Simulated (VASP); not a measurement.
# ScCo3C (Pm-3m) in VASP: notebook, part 2 of 2

VASP 6.6.1. Earlier steps stand in the parts before.

## 3. Single point, PBEsol, collinear spin, ferromagnetic start

File INCAR:

```
SYSTEM = ScCo3C
PREC = Accurate ; ENCUT = 900
EDIFF = 1E-8 ; ISMEAR = 0
SIGMA = 0.02 ; LREAL = .FALSE.
LASPH = .TRUE. ; NELM = 100
ALGO = Normal ; ISIF = 2
LWAVE = .FALSE. ; LCHARG = .FALSE.
ISPIN = 2 ; MAGMOM = 2 2 2 0 0
LORBIT = 11 ; LMAXMIX = 4
GGA = PS ; ADDGRID = .FALSE.
```

File KPOINTS:

```
Automatic mesh
0
G
  6 6 6
  0 0 0
```

File POSCAR:

```
ScCo3C
1.0
    3.7809382600      0.0000000000      0.0000000000
    0.0000000000      3.7809382600      0.0000000000
    0.0000000000      0.0000000000      3.7809382600
Co Sc C
3 1 1
Direct
    0.5274780000      0.4980660000     -0.0145370000
    0.4915460000      0.0031040000      0.5031230000
   -0.0034020000      0.5085580000      0.4913640000
    0.0037330000     -0.0242050000      0.0223390000
    0.5293360000      0.4993610000      0.5053890000
```

Potentials or basis: VASP PAW PBE potentials, release 64 (Co, Sc_sv, C).

Started as:

```bash
> cat potpaw_PBE.64/Co/POTCAR potpaw_PBE.64/Sc_sv/POTCAR potpaw_PBE.64/C/POTCAR > POTCAR
> mpirun -np 1 vasp_std > vasp.out
```

OUTCAR:

```text
SYSTEM = ScCo3C
   PREC = Accurate
   ENCUT = 900
   EDIFF = 1E-8
   ISMEAR = 0
   LREAL = .FALSE.
   LASPH = .TRUE.
   NELM = 100
   ISIF = 2
   ISPIN = 2
   LORBIT = 11
   GGA = PS

 ion  position               nearest neighbor table
   1  0.527  0.498  0.985-   5 1.82   5 1.97   4 2.55   3 2.58   3 2.61   2 2.62   2 2.64   4 2.68
                             4 2.68   2 2.71   2 2.74   3 2.74   3 2.77   4 2.80
   2  0.492  0.003  0.503-   5 1.88   5 1.91   4 2.59   1 2.62   1 2.64   3 2.65   4 2.66   3 2.67
                             3 2.68   4 2.70   3 2.70   1 2.71   1 2.74   4 2.76
   3  0.997  0.509  0.491-   5 1.77   5 2.02   4 2.50   1 2.58   1 2.61   2 2.65   2 2.67   4 2.67
                             2 2.68   4 2.68   2 2.70   1 2.74   1 2.77   4 2.84
   4  0.004  0.976  0.022-   3 2.50   1 2.55   2 2.59   2 2.66   3 2.67   1 2.68   3 2.68   1 2.68
                             2 2.70   2 2.76   1 2.80   3 2.84
   5  0.529  0.499  0.505-   3 1.77   1 1.82   2 1.88   2 1.91   1 1.97   3 2.02

  LATTYP: Found a simple cubic cell.
 ALAT       =     3.7809382600

  Lattice vectors:

 A1 = (   3.7809382600,   0.0000000000,   0.0000000000)
 A2 = (   0.0000000000,   3.7809382600,   0.0000000000)
 A3 = (   0.0000000000,   0.0000000000,   3.7809382600)

Analysis of symmetry for initial positions (statically):
=====================================================================
 Subroutine PRICEL returns:
 Original cell was already a primitive cell.

 Routine SETGRP: Setting up the symmetry group for a
 simple cubic supercell.

 Subroutine GETGRP returns: Found  1 space group operations
 (whereof  1 operations were pure point group operations)
 out of a pool of 48 trial point group operations.

The static configuration has the point symmetry C_1 .

Analysis of symmetry for dynamics (positions and initial velocities):
=====================================================================
 Subroutine PRICEL returns:
 Original cell was already a primitive cell.

 Routine SETGRP: Setting up the symmetry group for a
[... 183 lines left out ...]
 Fermi energy:         9.0753262806

 spin component 1

 k-point     1 :       0.0000    0.0000    0.0000
  band No.  band energies     occupation
      1     -39.5922      1.00000
      2     -18.3681      1.00000
      3     -18.3590      1.00000
      4     -18.3558      1.00000
      5      -4.6891      1.00000
      6       3.3934      1.00000
[... 733 lines left out ...]
     27      12.2443      0.00000
     28      12.4649      0.00000

 [... further k-points ...]

 spin component 2

 k-point     1 :       0.0000    0.0000    0.0000
  band No.  band energies     occupation
      1     -39.5922      1.00000
      2     -18.3681      1.00000
      3     -18.3590      1.00000
      4     -18.3558      1.00000
      5      -4.6891      1.00000
      6       3.3934      1.00000
[... 733 lines left out ...]
     27      12.2443      0.00000
     28      12.4649      0.00000

 [... further k-points ...]

------------------------ aborting loop because EDIFF is reached ----------------------------------------

  FORCE on cell =-STRESS in cart. coord.  units (eV):
  Direction    XX          YY          ZZ          XY          YZ          ZX
  --------------------------------------------------------------------------------------
  -------------------------------------------------------------------------------------
  Total        0.3270685     -0.9197946     -0.2879120      0.2322144     -0.0488789     -0.1629266
  in kB        9.6950607    -27.2648216     -8.5343732      6.8833675     -1.4488814     -4.8295188
  external PRESSURE =      -8.7013780 kB  Pullay stress =       0.0000000 kB

 VOLUME and BASIS-vectors are now :
 -----------------------------------------------------------------------------
  energy-cutoff  :      900.00
  volume of cell :       54.05
      direct lattice vectors                 reciprocal lattice vectors
     3.780938260  0.000000000  0.000000000     0.264484615  0.000000000  0.000000000
     0.000000000  3.780938260  0.000000000     0.000000000  0.264484615  0.000000000
     0.000000000  0.000000000  3.780938260     0.000000000  0.000000000  0.264484615

 POSITION                                       TOTAL-FORCE (eV/Angst)
 -----------------------------------------------------------------------------------
      1.99436      1.88316      3.72597        -0.847794     -0.175690      1.276949
      1.85851      0.01174      1.90228         0.408626     -0.226415      0.022708
      3.76808      1.92283      1.85782         1.987608     -0.537530      0.405037
      0.01411      3.68942      0.08446         0.178575      0.825475     -0.761319
      2.00139      1.88805      1.91084        -1.727015      0.114160     -0.943375
 -----------------------------------------------------------------------------------
    total drift:                               -0.000018      0.000010     -0.000017

  FREE ENERGIE OF THE ION-ELECTRON SYSTEM (eV)
  ---------------------------------------------------
  free  energy   TOTEN  =       -40.9958761034 eV

  energy  without entropy=      -40.9954235706  energy(sigma->0) =      -40.99564984

 total charge

# of ion       s       p       d       tot
------------------------------------------
    1        0.471   0.595   7.512   8.578
    2        0.465   0.584   7.501   8.550
    3        0.477   0.604   7.527   8.608
    4        2.281   6.216   1.163   9.659
    5        0.881   1.545   0.000   2.426
--------------------------------------------------
tot          4.575   9.543  23.702  37.821

 magnetization (x)

# of ion       s       p       d       tot
------------------------------------------
    1        0.000  -0.000   0.000   0.000
    2       -0.000  -0.000  -0.000  -0.000
    3       -0.000  -0.000   0.000   0.000
    4       -0.000  -0.000  -0.000  -0.000
    5       -0.000  -0.000   0.000  -0.000
--------------------------------------------------
tot         -0.000  -0.000   0.000   0.000
```

Run time: 11 min. Hardware: 1 thread of Intel Xeon 6975P-C (Granite Rapids), shared host; peak memory 0.74 GiB.

What came out:

| Quantity | Value |
| --- | --- |
| Free energy | -40.9959 eV |
| Pressure | -0.9 GPa |
| Largest force | 2.098 eV/Å |
| Band gap on the k mesh | none (metal or under the smearing width) |
| Net moment | 0.00 μB per cell |
| Valence electrons inside the program's atomic spheres | Co 8.58, 8.55, 8.61; Sc 9.66; C 2.43 |

Forces in eV/Å, atoms in the order of the input:
```
Co  -0.848 -0.176  1.277
Co   0.409 -0.226  0.023
Co   1.988 -0.538  0.405
Sc   0.179  0.825 -0.761
C   -1.727  0.114 -0.943
```

Caveat: the starting moments collapsed, and a magnetic state may lie lower; the PAW data sets were made with another functional, which shifts forces and pressure a little.

## 4. Single point, PBEsol, collinear spin, ferromagnetic start

File INCAR:

```
SYSTEM = ScCo3C
PREC = Accurate ; ENCUT = 250
EDIFF = 1E-6 ; ISMEAR = 0
SIGMA = 0.05 ; LREAL = .FALSE.
LASPH = .TRUE. ; NELM = 100
ALGO = Normal ; ISIF = 2
LWAVE = .FALSE. ; LCHARG = .FALSE.
ISPIN = 2 ; MAGMOM = 2 2 2 0 0
LORBIT = 11 ; LMAXMIX = 4
GGA = PS ; ADDGRID = .FALSE.
```

File KPOINTS:

```
Automatic mesh
0
G
  2 2 2
  0 0 0
```

File POSCAR:

```
ScCo3C
1.0
    3.7809382600      0.0000000000      0.0000000000
    0.0000000000      3.7809382600      0.0000000000
    0.0000000000      0.0000000000      3.7809382600
Co Sc C
3 1 1
Direct
    0.5000000000      0.5000000000      0.0000000000
    0.5000000000      0.0000000000      0.5000000000
    0.0000000000      0.5000000000      0.5000000000
    0.0000000000      0.0000000000      0.0000000000
    0.5000000000      0.5000000000      0.5000000000
```

Potentials or basis: VASP PAW PBE potentials, release 64 (Co, Sc_sv, C).

Started as:

```bash
> cat potpaw_PBE.64/Co/POTCAR potpaw_PBE.64/Sc_sv/POTCAR potpaw_PBE.64/C/POTCAR > POTCAR
> mpirun -np 1 vasp_std > vasp.out
```

OUTCAR:

```text
SYSTEM = ScCo3C
   PREC = Accurate
   ENCUT = 250
   EDIFF = 1E-6
   ISMEAR = 0
   LREAL = .FALSE.
   LASPH = .TRUE.
   NELM = 100
   ISIF = 2
   ISPIN = 2
   LORBIT = 11
   GGA = PS

 Found      4 irreducible k-points:

 Following reciprocal coordinates:
            Coordinates               Weight
  0.000000  0.000000  0.000000      1.000000
  0.500000  0.000000  0.000000      3.000000
[... 345 lines left out ...]
  volume of cell :       54.05
      direct lattice vectors                 reciprocal lattice vectors
     3.780938260  0.000000000  0.000000000     0.264484615  0.000000000  0.000000000
     0.000000000  3.780938260  0.000000000     0.000000000  0.264484615  0.000000000
     0.000000000  0.000000000  3.780938260     0.000000000  0.000000000  0.264484615

 POSITION                                       TOTAL-FORCE (eV/Angst)
 -----------------------------------------------------------------------------------
      1.89047      1.89047      0.00000         0.000000      0.000000      0.000000
      1.89047      0.00000      1.89047         0.000000      0.000000      0.000000
      0.00000      1.89047      1.89047         0.000000      0.000000      0.000000
      0.00000      0.00000      0.00000         0.000000      0.000000      0.000000
      1.89047      1.89047      1.89047         0.000000      0.000000      0.000000
 -----------------------------------------------------------------------------------
    total drift:                               -0.000000     -0.000000      0.000000

  FREE ENERGIE OF THE ION-ELECTRON SYSTEM (eV)
  ---------------------------------------------------
  free  energy   TOTEN  =       -40.3571399121 eV

  energy  without entropy=      -40.3508121073  energy(sigma->0) =      -40.35397601

 total charge

# of ion       s       p       d       tot
------------------------------------------
    1        0.463   0.575   7.551   8.588
    2        0.463   0.575   7.551   8.588
    3        0.463   0.575   7.551   8.588
    4        2.286   6.180   1.162   9.629
    5        0.848   1.553   0.000   2.401
--------------------------------------------------
tot          4.524   9.457  23.814  37.795

 magnetization (x)

# of ion       s       p       d       tot
------------------------------------------
    1       -0.000  -0.000   0.001   0.000
    2       -0.000  -0.000   0.001   0.000
    3       -0.000  -0.000   0.001   0.000
    4       -0.000  -0.000  -0.000  -0.000
    5       -0.000  -0.000   0.000  -0.000
--------------------------------------------------
tot         -0.000  -0.001   0.002   0.001
```

Run time: 10 s. Hardware: 1 thread of Intel Xeon 6975P-C (Granite Rapids), shared host; peak memory 0.13 GiB.

The run converged, but a check on its numbers failed (symmetry, net force, bounds or a known fault of this set-up), so they aren't taken as properties of the crystal.

Caveat: the k mesh is coarse (spacing up to 0.83 Å⁻¹), so the values aren't converged; the cutoff lies under the usual one of these potentials, so the numbers hold a large basis-set error; the starting moments collapsed, and a magnetic state may lie lower; the PAW data sets were made with another functional, which shifts forces and pressure a little.
